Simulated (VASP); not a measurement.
# PdRu3: a set of VASP runs

Several runs on PdRu3, each with its own level, job or cell. The steps: relaxation of the start cell, second relaxation, reference run and total energy, forces and stress (PBE + D4, through ASE), changed input. The cell is invented: it takes the structure of COD entry 1537690, TaRu (space group 221 there), with some of its atoms replaced by other elements, volume scaled by an estimate. It may not be a known or stable phase. Left out of this account: 1 further run (relaxation: this build refused the functional).

Main program and level: VASP 6.6.1; PBE; plane waves and PAW (Pd, Ru_pv), in the first sound run; inputs show where later runs differ.

## (1) The starting structure

Before any relaxation, the start is as follows. It takes space group Fm-3m (No. 225, cubic). The conventional cell has a = 6.011 Å, b = 6.011 Å, c = 6.011 Å, α = 90.00°, β = 90.00°, γ = 90.00°. Nearest to Pd lie 8 Ru at 2.60 Å. Nearest to Ru lie 8 Ru at 2.60 Å. Ru has 4 Pd at 2.60 Å and 4 Ru at 2.60 Å nearest. It derives from TaRu. it takes the structure of COD entry 1537690, TaRu (space group 221 there), with some of its atoms replaced by other elements, volume scaled by an estimate. Farther neighbours are not listed.

Structure file:

```xyz
4
Lattice="0.0000 3.0055 3.0055 3.0055 0.0000 3.0055 3.0055 3.0055 0.0000" Properties=species:S:1:pos:R:3 pbc="T T T"
Pd    0.0000    0.0000    0.0000
Ru    3.0055    3.0055    3.0055
Ru    4.5082    4.5082    4.5082
Ru    1.5027    1.5027    1.5027
```

## (2) Relaxation of the start cell

Properties are meant for the cell that this level of theory prefers, so cell and atoms are relaxed first (ISIF = 3) until forces and stress are small; EDIFFG sets the threshold. PBE, the usual starting point, adds the gradient of the density.

INCAR

```
SYSTEM = PdRu3
PREC = Accurate
ENCUT = 400
EDIFF = 1E-06
NELM = 100
ISMEAR = -1
SIGMA = 0.05
LREAL = .FALSE.
ALGO = Normal
GGA = PE
NBANDS = 32
LORBIT = 11
LWAVE = .FALSE.
LCHARG = .FALSE.
KPAR = 2
IBRION = 2
NSW = 60
ISIF = 3
EDIFFG = -0.01
```

POSCAR

```
PdRu3
1.0
    0.0000000000      3.0054880000      3.0054880000
    3.0054880000      0.0000000000      3.0054880000
    3.0054880000      3.0054880000      0.0000000000
Pd Ru
1 3
Direct
    0.0000000000      0.0000000000      0.0000000000
    0.5000000000      0.5000000000      0.5000000000
    0.7500000000      0.7500000000      0.7500000000
    0.2500000000      0.2500000000      0.2500000000
```

KPOINTS

```
Automatic mesh
0
Gamma
6 6 6
0 0 0
```

The projector-augmented-wave data sets are Pd and Ru_pv (PBE family, release 64).

Started as:

```bash
> mpirun -np 2 vasp_std
```

Log:

```text
[banner, memory and clock lines left out]
running    2 mpi-ranks, on    1 nodes
 distrk:  each k-point on    1 cores,    2 groups
 distr:  one band on    1 cores,    1 groups

 POSCAR found type information on POSCAR PdRu
 POSCAR found :  2 types and       4 ions
 LDA part: xc-table for (Slater+PW92), standard interpolation
 POSCAR, INCAR and KPOINTS ok, starting setup
 FFT: planning ... GRIDC
 FFT: planning ... GRID_SOFT
 FFT: planning ... GRID
 WAVECAR not read
 entering main loop
       N       E                     dE             d eps       ncg     rms          rms(c)
DAV:   1     0.475666209935E+03    0.47567E+03   -0.26695E+04  1128   0.143E+03
DAV:   2    -0.200706468432E+02   -0.49574E+03   -0.48258E+03  1208   0.456E+02
DAV:   3    -0.322671115789E+02   -0.12196E+02   -0.11989E+02  1088   0.779E+01
DAV:   4    -0.324908292109E+02   -0.22372E+00   -0.21958E+00  1336   0.885E+00
DAV:   5    -0.324944757228E+02   -0.36465E-02   -0.36464E-02  1136   0.110E+00    0.252E+01
DAV:   6    -0.309194528304E+02    0.15750E+01   -0.77235E+00  1112   0.212E+01    0.106E+01
DAV:   7    -0.322904165902E+02   -0.13710E+01   -0.12885E+01  1136   0.283E+01    0.151E+01
DAV:   8    -0.305205554869E+02    0.17699E+01   -0.61353E+00  1128   0.145E+01    0.401E+00
DAV:   9    -0.304316698659E+02    0.88886E-01   -0.29085E-01  1136   0.575E+00    0.186E+00
DAV:  10    -0.304243046474E+02    0.73652E-02   -0.33770E-02  1176   0.158E+00    0.544E-01
DAV:  11    -0.304229794401E+02    0.13252E-02   -0.51110E-03  1136   0.686E-01    0.119E-01
DAV:  12    -0.304229521407E+02    0.27299E-04   -0.27024E-04  1248   0.143E-01    0.447E-02
DAV:  13    -0.304229414150E+02    0.10726E-04   -0.28707E-05  1216   0.535E-02    0.136E-02
DAV:  14    -0.304229421044E+02   -0.68933E-06   -0.18329E-06   728   0.127E-02
   1 F= -.30422942E+02 E0= -.30378224E+02  d E =-.304229E+02
 curvature:   0.00 expect dE= 0.000E+00 dE for cont linesearch  0.000E+00
 trial: gam= 0.00000 g(F)=  0.414E-46 g(S)=  0.147E+01 ort = 0.000E+00 (trialstep = 0.100E+01)
 search vector abs. value=  0.147E+01
 bond charge predicted
       N       E                     dE             d eps       ncg     rms          rms(c)
DAV:   1    -0.761324174121E+02   -0.45709E+02   -0.93101E+02  1024   0.279E+02    0.854E+01
DAV:   2    -0.529953247636E+02    0.23137E+02   -0.33164E+02  1096   0.160E+02    0.639E+01
DAV:   3    -0.396924552649E+02    0.13303E+02   -0.14368E+02  1056   0.547E+01    0.343E+01
DAV:   4    -0.309146081844E+02    0.87778E+01   -0.30983E+01  1104   0.414E+01    0.308E+01
DAV:   5    -0.296849066502E+02    0.12297E+01   -0.11831E+01  1120   0.169E+01    0.224E+01
DAV:   6    -0.306158361033E+02   -0.93093E+00   -0.64646E+00  1112   0.196E+01    0.175E+01
DAV:   7    -0.296716590263E+02    0.94418E+00   -0.28957E+00  1104   0.164E+01    0.352E+00
DAV:   8    -0.295995339009E+02    0.72125E-01   -0.50048E-01  1128   0.499E+00    0.173E+00
DAV:   9    -0.295857176122E+02    0.13816E-01   -0.63039E-02  1136   0.204E+00    0.694E-01
DAV:  10    -0.295863522326E+02   -0.63462E-03   -0.36319E-03  1184   0.445E-01    0.246E-01
DAV:  11    -0.295867257015E+02   -0.37347E-03   -0.34328E-03  1144   0.593E-01    0.261E-01
DAV:  12    -0.295861828294E+02    0.54287E-03   -0.14864E-03  1160   0.399E-01    0.513E-02
DAV:  13    -0.295862094108E+02   -0.26581E-04   -0.10200E-04  1208   0.108E-01    0.429E-02
DAV:  14    -0.295861931670E+02    0.16244E-04   -0.19257E-05  1096   0.426E-02    0.197E-02
DAV:  15    -0.295861895286E+02    0.36384E-05   -0.70142E-06  1040   0.217E-02    0.495E-03
DAV:  16    -0.295861892731E+02    0.25549E-06   -0.44929E-07   552   0.490E-03
   2 F= -.29586189E+02 E0= -.29530812E+02  d E =0.836753E+00
[... from here on, the cycles between the ionic steps are left out ...]
   3 F= -.30613285E+02 E0= -.30565223E+02  d E =-.190343E+00
   4 F= -.30613962E+02 E0= -.30566065E+02  d E =-.191020E+00
   5 F= -.30613942E+02 E0= -.30566106E+02  d E =-.191000E+00
   6 F= -.30613944E+02 E0= -.30566107E+02  d E =-.182017E-05
   7 F= -.30613949E+02 E0= -.30566115E+02  d E =-.742528E-05
   8 F= -.30613949E+02 E0= -.30566107E+02  d E =0.572689E-06
   9 F= -.30613949E+02 E0= -.30566105E+02  d E =0.648294E-06
  10 F= -.30613949E+02 E0= -.30566107E+02  d E =0.499815E-06
  11 F= -.30613949E+02 E0= -.30566106E+02  d E =0.106244E-06
  12 F= -.30613950E+02 E0= -.30566105E+02  d E =-.711672E-06
  13 F= -.30613952E+02 E0= -.30566102E+02  d E =-.244389E-05
  14 F= -.30613954E+02 E0= -.30566111E+02  d E =-.486066E-05
  15 F= -.30613959E+02 E0= -.30566109E+02  d E =-.952809E-05
 curvature:  -0.03 expect dE=-0.328E-05 dE for cont linesearch -0.328E-05
 ZBRENT: increasing intervall
 opt :   0.1355  next Energy=   -30.613967 (dE=-0.172E-04)
 bond charge predicted
       N       E                     dE             d eps       ncg     rms          rms(c)
DAV:   1    -0.306139916219E+02   -0.32162E-04   -0.54817E-04  1048   0.206E-01    0.379E-02
DAV:   2    -0.306139703910E+02    0.21231E-04   -0.10654E-04  1056   0.793E-02    0.179E-02
DAV:   3    -0.306139778970E+02   -0.75060E-05   -0.73383E-05  1080   0.758E-02    0.371E-02
DAV:   4    -0.306139678294E+02    0.10068E-04   -0.39279E-05  1088   0.545E-02    0.105E-02
DAV:   5    -0.306139664433E+02    0.13861E-05   -0.32627E-06   840   0.201E-02    0.288E-03
DAV:   6    -0.306139656328E+02    0.81050E-06   -0.26395E-07   512   0.372E-03
  16 F= -.30613966E+02 E0= -.30566107E+02  d E =-.161329E-04
 curvature:  -0.08 expect dE=-0.401E-05 dE for cont linesearch -0.401E-05
 trial: gam=-0.24880 g(F)=  0.895E-48 g(S)=  0.519E-04 ort = 0.971E-04 (trialstep = 0.272E-01)
 search vector abs. value=  0.148E-04
 reached required accuracy - stopping structural energy minimisation
```

Run time: 34 s. Hardware: 2 MPI ranks of Intel Xeon 6975P-C (Granite Rapids), shared host; peak memory 0.32 GiB; 67 s of CPU time.

Lines that name or quote the potential files are left out of all logs, and their timing lines are given in words.

Parts of OUTCAR (step 2):

```text
ion  position               nearest neighbor table
   1  0.000  0.000  0.000-   3 2.60   4 2.60   3 2.60   3 2.60   3 2.60   4 2.60   4 2.60   4 2.60
                             2 3.01   2 3.01   2 3.01   2 3.01   2 3.01   2 3.01
   2  0.500  0.500  0.500-   3 2.60   4 2.60   4 2.60   4 2.60   4 2.60   3 2.60   3 2.60   3 2.60
                             1 3.01   1 3.01   1 3.01   1 3.01   1 3.01   1 3.01
   3  0.750  0.750  0.750-   1 2.60   2 2.60   2 2.60   2 2.60   2 2.60   1 2.60   1 2.60   1 2.60
                             4 3.01   4 3.01   4 3.01   4 3.01   4 3.01   4 3.01
   4  0.250  0.250  0.250-   1 2.60   2 2.60   1 2.60   1 2.60   1 2.60   2 2.60   2 2.60   2 2.60
                             3 3.01   3 3.01   3 3.01   3 3.01   3 3.01   3 3.01

  LATTYP: Found a face centered cubic cell.
 ALAT       =     6.0109760000

 Subroutine GETGRP returns: Found 48 space group operations
 (whereof 48 operations were pure point group operations)

The static configuration has the point symmetry O_h .

 Found     16 irreducible k-points:

   k-points           NKPTS =     16   k-points in BZ     NKDIM =     16   number of bands    NBANDS=     32

   dimension x,y,z NGX =    28 NGY =   28 NGZ =   28
   dimension x,y,z NGXF=    56 NGYF=   56 NGZF=   56

   ENCUT  =  400.0 eV  29.40 Ry    5.42 a.u.   6.93  6.93  6.93*2*pi/ulx,y,z

   NELECT =      52.0000    total number of electrons

 k-points in reciprocal lattice and weights: Automatic mesh
   0.00000000  0.00000000  0.00000000       0.005
   0.16666667  0.00000000  0.00000000       0.037
   0.33333333  0.00000000  0.00000000       0.037
   0.50000000  0.00000000  0.00000000       0.019
   0.16666667  0.16666667  0.00000000       0.028
   0.33333333  0.16666667  0.00000000       0.111
   0.50000000  0.16666667  0.00000000       0.111
  -0.33333333  0.16666667  0.00000000       0.111
  -0.16666667  0.16666667  0.00000000       0.056
[...]
-0.33333333  0.33333333  0.16666667       0.111
  -0.33333333  0.50000000  0.16666667       0.056

 average (electrostatic) potential at core
       1 -69.3598       2 -68.5778       3 -68.2847       4 -68.2847

 E-fermi :  11.5468

 k-point     1 :       0.0000    0.0000    0.0000
  band No.  band energies     occupation
    ...
     19       8.7162      2.00000
     20       8.7162      2.00000
     21       8.7162      2.00000
     22      10.5418      2.00000
     23      10.5418      2.00000
     24      11.6784      0.13407
     25      11.6784      0.13407
     26      12.1407      0.00001
     27      12.1407      0.00001
     28      12.8471      0.00000
    ...

 k-point     2 :       0.1667    0.0000    0.0000
  band No.  band energies     occupation
    ...
     21       9.1056      2.00000
     22      10.5482      2.00000
     23      10.5482      2.00000
     24      11.6016      0.50034
     25      11.6016      0.50034
     26      11.6980      0.09264
     27      11.9787      0.00035
     28      11.9787      0.00035
     29      12.6723      0.00000
     30      12.6723      0.00000
    ...

 k-point     3 :       0.3333    0.0000    0.0000
  band No.  band energies     occupation
    ...
     22      10.5396      2.00000
     23      10.6655      2.00000
     24      10.6655      2.00000
     25      11.4499      1.74818
     26      11.4499      1.74818
     27      11.6459      0.24217
     28      11.6459      0.24217
     29      12.2975      0.00000
     30      12.2975      0.00000
     31      15.3752      0.00000
    ...

  Total        0.0378885      0.0378885      0.0378885     -0.0000000      0.0000000      0.0000000
  in kB        1.0514212      1.0514212      1.0514212     -0.0000000      0.0000000      0.0000000
  external PRESSURE =       1.0514212 kB  Pullay stress =       0.0000000 kB

  energy-cutoff  :      400.00
  volume of cell :       57.74
      direct lattice vectors                 reciprocal lattice vectors
    -0.000000000  3.067636094  3.067636094    -0.162991954  0.162991954  0.162991954
     3.067636094 -0.000000000  3.067636094     0.162991954 -0.162991954  0.162991954
     3.067636094  3.067636094 -0.000000000     0.162991954  0.162991954 -0.162991954

 POSITION                                       TOTAL-FORCE (eV/Angst)
 -----------------------------------------------------------------------------------
      0.00000      0.00000      0.00000        -0.000000     -0.000000      0.000000
      3.06764      3.06764      3.06764        -0.000000     -0.000000      0.000000
      4.60145      4.60145      4.60145         0.000000      0.000000     -0.000000
      1.53382      1.53382      1.53382         0.000000      0.000000      0.000000
 -----------------------------------------------------------------------------------
    total drift:                                0.000000      0.000000      0.000000

  FREE ENERGIE OF THE ION-ELECTRON SYSTEM (eV)
  ---------------------------------------------------
  free  energy   TOTEN  =       -30.6139656328 eV

  energy  without entropy=      -30.5182485447  energy(sigma->0) =      -30.56610709

 reached required accuracy - stopping structural energy minimisation

 total charge
# of ion       s       p       d       tot
------------------------------------------
    1        0.546   0.619   8.513   9.677
    2        0.385   6.267   5.869  12.522
    3        0.359   6.242   5.925  12.526
    4        0.359   6.242   5.925  12.526
--------------------------------------------------
tot          1.650  19.370  26.232  47.251

[... 3 further parts left out ...]
```

The k-mesh is coarse for a metal. The run keeps the 48 symmetry operations of its start, so it cannot find a distortion of lower symmetry.

The steps of the relaxation:

| step | energy less that of the first step (eV) | largest force (eV/Å) | pressure (GPa) | volume (Å³) |
| --- | --- | --- | --- | --- |
| 1 | 0.0000 | 0.0000 | 18.81 | 54.30 |
| 2 | 0.8368 | 0.0000 | -27.69 | 67.81 |
| 3 | -0.1903 | 0.0000 | -0.97 | 57.98 |
| 4 | -0.1910 | 0.0000 | -0.11 | 57.78 |
| 5 | -0.1910 | 0.0000 | 0.20 | 57.71 |
| 6 | -0.1910 | 0.0000 | 0.22 | 57.71 |
| 7 | -0.1910 | 0.0000 | 0.20 | 57.72 |
| 8 | -0.1910 | 0.0000 | 0.19 | 57.72 |
| 9 | -0.1910 | 0.0000 | 0.19 | 57.72 |
| 10 | -0.1910 | 0.0000 | 0.19 | 57.72 |
| 11 | -0.1910 | 0.0000 | 0.19 | 57.72 |
| 12 | -0.1910 | 0.0000 | 0.19 | 57.72 |
| 13 | -0.1910 | 0.0000 | 0.20 | 57.72 |
| 14 | -0.1910 | 0.0000 | 0.17 | 57.72 |
| 15 | -0.1910 | 0.0000 | 0.15 | 57.73 |
| 16 | -0.1910 | 0.0000 | 0.11 | 57.74 |

| conventional cell, symmetrised | before | after | change |
| --- | --- | --- | --- |
| a (Å) | 6.011 | 6.135 | +2.1 % |
| b (Å) | 6.011 | 6.135 | +2.1 % |
| c (Å) | 6.011 | 6.135 | +2.1 % |
| volume (Å³/atom) | 13.57 | 14.43 | +6.3 % |

Final coordinates:

```
Pd Ru
1.0
     0.00000    3.06764    3.06764
     3.06764    0.00000    3.06764
     3.06764    3.06764    0.00000
Pd Ru
1 3
Cartesian
  0.0000 0.0000 0.0000
  3.0676 3.0676 3.0676
  4.6015 4.6015 4.6015
  1.5338 1.5338 1.5338
```

This step gave:

| Property | Result |
| --- | --- |
| electrons | 52 |
| bands | 32 |
| irreducible k-points | 16 |
| symmetry operations | 48 |
| free energy (TOTEN) | -30.61 eV |
| energy at zero smearing | -30.57 eV |
| Fermi energy | 11.55 eV |
| pressure | 0.1051 GPa |
| metallic | yes |
| SCF cycles over all ionic steps | 90 |

It ends with forces that vanish by symmetry and a pressure of 0.11 GPa.

(Part 1 of 3 ends here.)

[Lines on the potential files, build, host, timing and source positions are cut from VASP's logs without a mark.]

[Logs are printed without paths, hosts, clocks, repeated set-up lines and the standing remarks that a program may print on its own settings, such as how far it seeks lower states.]

[Hosts, paths, dates, database ids (printed as entryN), source tags and the programs' standing remarks are cut or masked in the printed files.]

[A measured line is paired with the nearest computed mode of its activity, which favours agreement.]

[In band tables of VASP the shares of atoms and orbitals are scaled to a sum of 1 inside the atoms' spheres.]
